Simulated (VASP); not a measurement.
In2Au, 3 atoms in the cell. Symmetry: Fm-3m, No. 225, cubic system. Conventional cell: a = 6.502 Å, b = 6.502 Å, c = 6.502 Å, α = 90.00°, β = 90.00°, γ = 90.00°. Au (site symmetry m-3m) is surrounded by 8 In at 2.82 Å. Around In (site symmetry -43m) lie 4 Au at 2.82 Å. 

- Program: VASP 6.6.1
- Task: relaxation of cell and atoms
- Functional: revPBE
- Dispersion: D3(BJ)
- Potentials or basis: VASP PAW PBE potentials, release 64 (Au, In_d)
- Cutoff: 600 eV
- k mesh: 7 × 7 × 7
- Occupations: fermi-dirac, width 0.05 eV
- Spin: no spin polarisation
- Further INCAR settings: ALGO = Normal; EDIFF = 1e-07; IBRION = 2; EDIFFG = -0.02; NSW = 40; ISIF = 3

Potentials or basis: VASP PAW PBE potentials, release 64 (Au, In_d).

Command:

```sh
$ cat potpaw_PBE.64/Au/POTCAR potpaw_PBE.64/In_d/POTCAR > POTCAR
$ mpirun -np 1 vasp_std > vasp.out
```

Hardware: 1 thread of AMD EPYC 7R43 64-Core Processor (Zen 3), with other jobs on the host.

**Question.** Estimate the wall time of this run.

**Answer.** Run time: 2.9 min on 1 thread of AMD EPYC 7R43 64-Core Processor (Zen 3), with other jobs on the host, peak memory 0.21 GiB. Counts: scf iterations 37, k points 20, ion steps 3.
